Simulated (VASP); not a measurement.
# Bi2Te3 (Tellurobismuthite): phonons from a supercell

How does the lattice of Bi2Te3 (Tellurobismuthite) vibrate? The start is a cell from a database of measured crystal structures.

Calculated with VASP 6.6.1; PBEsol; plane waves and PAW (Bi, Te).

Report form: the programs' logs are mostly left out.

**1. The starting structure**

It takes space group R-3m (No. 166, trigonal). The conventional cell has a = 4.386 Å, b = 4.386 Å, c = 30.497 Å, α = 90.00°, β = 90.00°, γ = 120.00°. Nearest to Bi lie 6 Te at 3.07 to 3.25 Å. Nearest to Te lie 3 Bi at 3.07 Å. Nearest to Te lie 6 Bi at 3.25 Å. Farther neighbours and most contacts between anions are not listed.

As a file:

```xyz
5
Lattice="2.1930 1.2661 10.1657 -2.1930 1.2661 10.1657 0.0000 -2.5323 10.1657" Properties=species:S:1:pos:R:3 pbc="T T T"
Bi    0.0000    0.0000   18.2982
Bi    0.0000    0.0000   12.1988
Te    0.0000    0.0000   24.1079
Te    0.0000    0.0000    6.3891
Te    0.0000    0.0000    0.0000
```

**2. Relax the host**

Cell and atoms are relaxed first, so that later runs start from this functional's own cell.

Contents of INCAR:

```
SYSTEM = Bi2Te3
PREC = Accurate
ENCUT = 350
EDIFF = 1E-06
NELM = 120
ISMEAR = 0
SIGMA = 0.05
LREAL = .FALSE.
ALGO = Normal
GGA = PS
NBANDS = 20
LORBIT = 11
LWAVE = .FALSE.
LCHARG = .FALSE.
KPAR = 4
IBRION = 2
NSW = 40
ISIF = 3
EDIFFG = -0.02
POTIM = 0.4
```

Contents of POSCAR:

```
Bi2Te3
1.0
    2.1930000000      1.2661291403     10.1656666667
   -2.1930000000      1.2661291403     10.1656666667
    0.0000000000     -2.5322582807     10.1656666667
Bi Te
2 3
Direct
    0.6000000000      0.6000000000      0.6000000000
    0.4000000000      0.4000000000      0.4000000000
    0.7905000000      0.7905000000      0.7905000000
    0.2095000000      0.2095000000      0.2095000000
    0.0000000000      0.0000000000      0.0000000000
```

Contents of KPOINTS:

```
Automatic mesh
0
Gamma
5 5 5
0 0 0
```

The projector-augmented-wave data sets are Bi and Te (PBE family, release 64).

Started as:

```sh
> mpirun -np 4 vasp_std
```

Run time: 4.2 min. Hardware: 4 MPI ranks of Intel Xeon Platinum 8488C (Sapphire Rapids), shared host; peak memory 2.5 GiB; 16 min of CPU time.

The gap is read on the k-mesh alone, so it is an upper bound where the band edges lie off the mesh. The PAW data sets were made with PBE, which is usual practice but a small mismatch for other functionals. The data set Bi keeps the semicore shell frozen, which is cheaper and a little less accurate. The run keeps the 12 symmetry operations of its start, so it cannot find a distortion of lower symmetry.

The steps of the relaxation:

```tsv
step	energy less that of the first step (eV)	largest force (eV/Å)	pressure (GPa)	volume (Å³)
1	0.0000	0.0799	-0.55	169.36
2	-0.0030	0.0587	0.21	167.10
3	-0.0033	0.0470	0.03	167.64
4	-0.0033	0.0462	0.02	167.68
5	-0.0036	0.0321	0.01	167.68
6	-0.0038	0.0169	0.00	167.68
```

```tsv
conventional cell, symmetrised	before	after	change
a (Å)	4.386	4.380	-0.1 %
b (Å)	4.386	4.380	-0.1 %
c (Å)	30.497	30.272	-0.7 %
volume (Å³/atom)	33.87	33.54	-1.0 %
```

Final coordinates:

```cif
data_structure
_symmetry_space_group_name_H-M 'P 1'
_symmetry_Int_Tables_number 1
_cell_length_a 10.4028
_cell_length_b 10.4028
_cell_length_c 10.4028
_cell_angle_alpha 24.308
_cell_angle_beta 24.308
_cell_angle_gamma 24.308
_cell_volume 167.68
loop_
_atom_site_label
_atom_site_type_symbol
_atom_site_fract_x
_atom_site_fract_y
_atom_site_fract_z
_atom_site_occupancy
Bi1 Bi 0.60021 0.60021 0.60021 1
Bi2 Bi 0.39979 0.39979 0.39979 1
Te3 Te 0.79041 0.79041 0.79041 1
Te4 Te 0.20959 0.20959 0.20959 1
Te5 Te 0.00000 0.00000 0.00000 1
```

This step gave:

```yaml
electronic_cycles: 40
electrons: 28
free_energy_toten: -20.27 eV
fermi_energy: 5.830 eV
pressure: -0.001919 GPa
labelled_metallic_from_the_levels_on_this_mesh: no
gap_on_the_k_mesh: 0.2066 eV
least_direct_gap_on_the_k_mesh: 0.2066 eV
```

The run ended after 6 ionic steps, 0.004 eV below its first step, once forces and stress met EDIFFG = -0.02.

**3. Tight relaxation**

Force constants are second derivatives, so residual forces and stress must first be far smaller than in an ordinary relaxation. Mesh differs from the relaxation before, which can move the cell too.

Contents of INCAR:

```
SYSTEM = Bi2Te3
PREC = Accurate
ENCUT = 350
EDIFF = 1E-08
NELM = 120
ISMEAR = 0
SIGMA = 0.05
LREAL = .FALSE.
ALGO = Fast
GGA = PS
NBANDS = 20
LORBIT = 11
LWAVE = .FALSE.
LCHARG = .FALSE.
KPAR = 4
IBRION = 1
NSW = 30
ISIF = 3
EDIFFG = -0.002
POTIM = 0.4
```

Contents of POSCAR:

```
Bi2Te3
1.0
    2.1901765071      1.2644989959     10.0907316320
   -2.1901765071      1.2644989959     10.0907316320
    0.0000000000     -2.5289979920     10.0907316320
Bi Te
2 3
Direct
    0.6002088480      0.6002088480      0.6002088480
    0.3997911520      0.3997911520      0.3997911520
    0.7904067603      0.7904067603      0.7904067603
    0.2095932397      0.2095932397      0.2095932397
    0.0000000000      0.0000000000      0.0000000000
```

Contents of KPOINTS:

```
Automatic mesh
0
Gamma
7 7 7
0 0 0
```

Started as:

```sh
> mpirun -np 4 vasp_std
```

Wall time 7 min (4 MPI ranks); peak memory 2.6 GiB; 28 min of CPU time.

Little changed from the start: no atom moved by 0.005 Å and no cell edge by 0.1 %.

Numbers from this step:

| Property | Result |
| --- | --- |
| Fermi energy | 5.813 eV |
| pressure | -0.001394 GPa |
| gap on the k-mesh | 0.1970 eV |
| least direct gap on the k-mesh | 0.1970 eV |

The run ended after 3 ionic steps, 0.000 eV below its first step, once forces and stress met EDIFFG = -0.002.

**4. Born charges and dielectric tensor**

In a polar insulator long-range dipole fields split longitudinal from transverse optical modes; these two tensors supply that term.

Contents of INCAR:

```
SYSTEM = Bi2Te3
PREC = Accurate
ENCUT = 350
EDIFF = 1E-08
NELM = 120
ISMEAR = 0
SIGMA = 0.05
LREAL = .FALSE.
ALGO = Normal
GGA = PS
NBANDS = 20
LWAVE = .FALSE.
LCHARG = .FALSE.
KPAR = 4
LEPSILON = .TRUE.
```

Contents of POSCAR:

```
Bi2Te3
1.0
    2.1916964308      1.2653765243     10.0878324642
   -2.1916964308      1.2653765243     10.0878324642
    0.0000000000     -2.5307530487     10.0878324642
Bi Te
2 3
Direct
    0.6001126632      0.6001126632      0.6001126632
    0.3998873368      0.3998873368      0.3998873368
    0.7903403490      0.7903403490      0.7903403490
    0.2096596510      0.2096596510      0.2096596510
    0.0000000000      0.0000000000      0.0000000000
```

KPOINTS is that of step 3.

Started as:

```sh
> mpirun -np 4 vasp_std
```

Run time: 21 min. Hardware: 4 MPI ranks.

The run was stopped at its time limit, so it gives no result of its own.

**5. Force constants in the supercell**

System of this step: Bi2Te3 (Tellurobismuthite). It takes space group R-3m (No. 166, trigonal). The conventional cell has a = 4.383 Å, b = 4.383 Å, c = 30.263 Å, α = 90.00°, β = 90.00°, γ = 120.00°. Nearest to Bi lie 6 Te at 3.06 to 3.23 Å. Nearest to Te lie 3 Bi at 3.06 Å. Nearest to Te lie 6 Bi at 3.23 Å. Farther neighbours and most contacts between anions are not listed.

Each independent atom is moved by 0.015 Å both ways; the forces give the force constants out to half the supercell.

Contents of INCAR:

```
SYSTEM = Bi2Te3
PREC = Accurate
ENCUT = 350
EDIFF = 1E-07
NELM = 120
ISMEAR = 0
SIGMA = 0.05
LREAL = .FALSE.
ALGO = Fast
GGA = PS
NBANDS = 108
LWAVE = .FALSE.
LCHARG = .FALSE.
KPAR = 4
IBRION = 6
NSW = 1
NFREE = 2
POTIM = 0.015
ISIF = 0
ADDGRID = .TRUE.
```

Contents of POSCAR:

```
Bi2Te3
1.0
    2.1916964308      3.7961295729     30.2634973926
   -2.1916964308      1.2653765243     10.0878324642
    0.0000000000     -7.5922591461     30.2634973926
Bi Te
12 18
Direct
    0.3000563316      0.3000563316      0.2000375544
    0.3000563316      0.3000563316      0.5333708877
    0.3000563316      0.3000563316      0.8667042211
    0.8000563316      0.8000563316      0.2000375544
    0.8000563316      0.8000563316      0.5333708877
    0.8000563316      0.8000563316      0.8667042211
    0.1999436684      0.1999436684      0.1332957789
    0.1999436684      0.1999436684      0.4666291123
    0.1999436684      0.1999436684      0.7999624456
    0.6999436684      0.6999436684      0.1332957789
    0.6999436684      0.6999436684      0.4666291123
    0.6999436684      0.6999436684      0.7999624456
    0.3951701745      0.3951701745      0.2634467830
    0.3951701745      0.3951701745      0.5967801163
    0.3951701745      0.3951701745      0.9301134497
    0.8951701745      0.8951701745      0.2634467830
    0.8951701745      0.8951701745      0.5967801163
    0.8951701745      0.8951701745      0.9301134497
    0.1048298255      0.1048298255      0.0698865503
    0.1048298255      0.1048298255      0.4032198837
    0.1048298255      0.1048298255      0.7365532170
    0.6048298255      0.6048298255      0.0698865503
    0.6048298255      0.6048298255      0.4032198837
    0.6048298255      0.6048298255      0.7365532170
    0.0000000000      0.0000000000      0.0000000000
    0.0000000000      0.0000000000      0.3333333333
    0.0000000000      0.0000000000      0.6666666667
    0.5000000000      0.5000000000      0.0000000000
    0.5000000000      0.5000000000      0.3333333333
    0.5000000000      0.5000000000      0.6666666667
```

Contents of KPOINTS:

```
Automatic mesh
0
Gamma
3 6 2
0 0 0
```

Started as:

```sh
> mpirun -np 4 vasp_std
```

It took 2.7 h on 4 MPI ranks.

The run was stopped at its time limit, so it gives no result of its own.

**6. Outcome**

```yaml
result: none
```

What this shows: The session ends without its result: «force constants in the supercell» met its time limit.

[Lines on the potential files, build, host, timing and source positions are cut from VASP's logs without a mark.]

[Logs are printed without paths, hosts, clocks, repeated set-up lines and the standing remarks that a program may print on its own settings, such as how far it seeks lower states.]

[Hosts, paths, dates, database ids (printed as entryN), source tags and the programs' standing remarks are cut or masked in the printed files.]

[Runs that stopped without an error message from VASP are left out.]
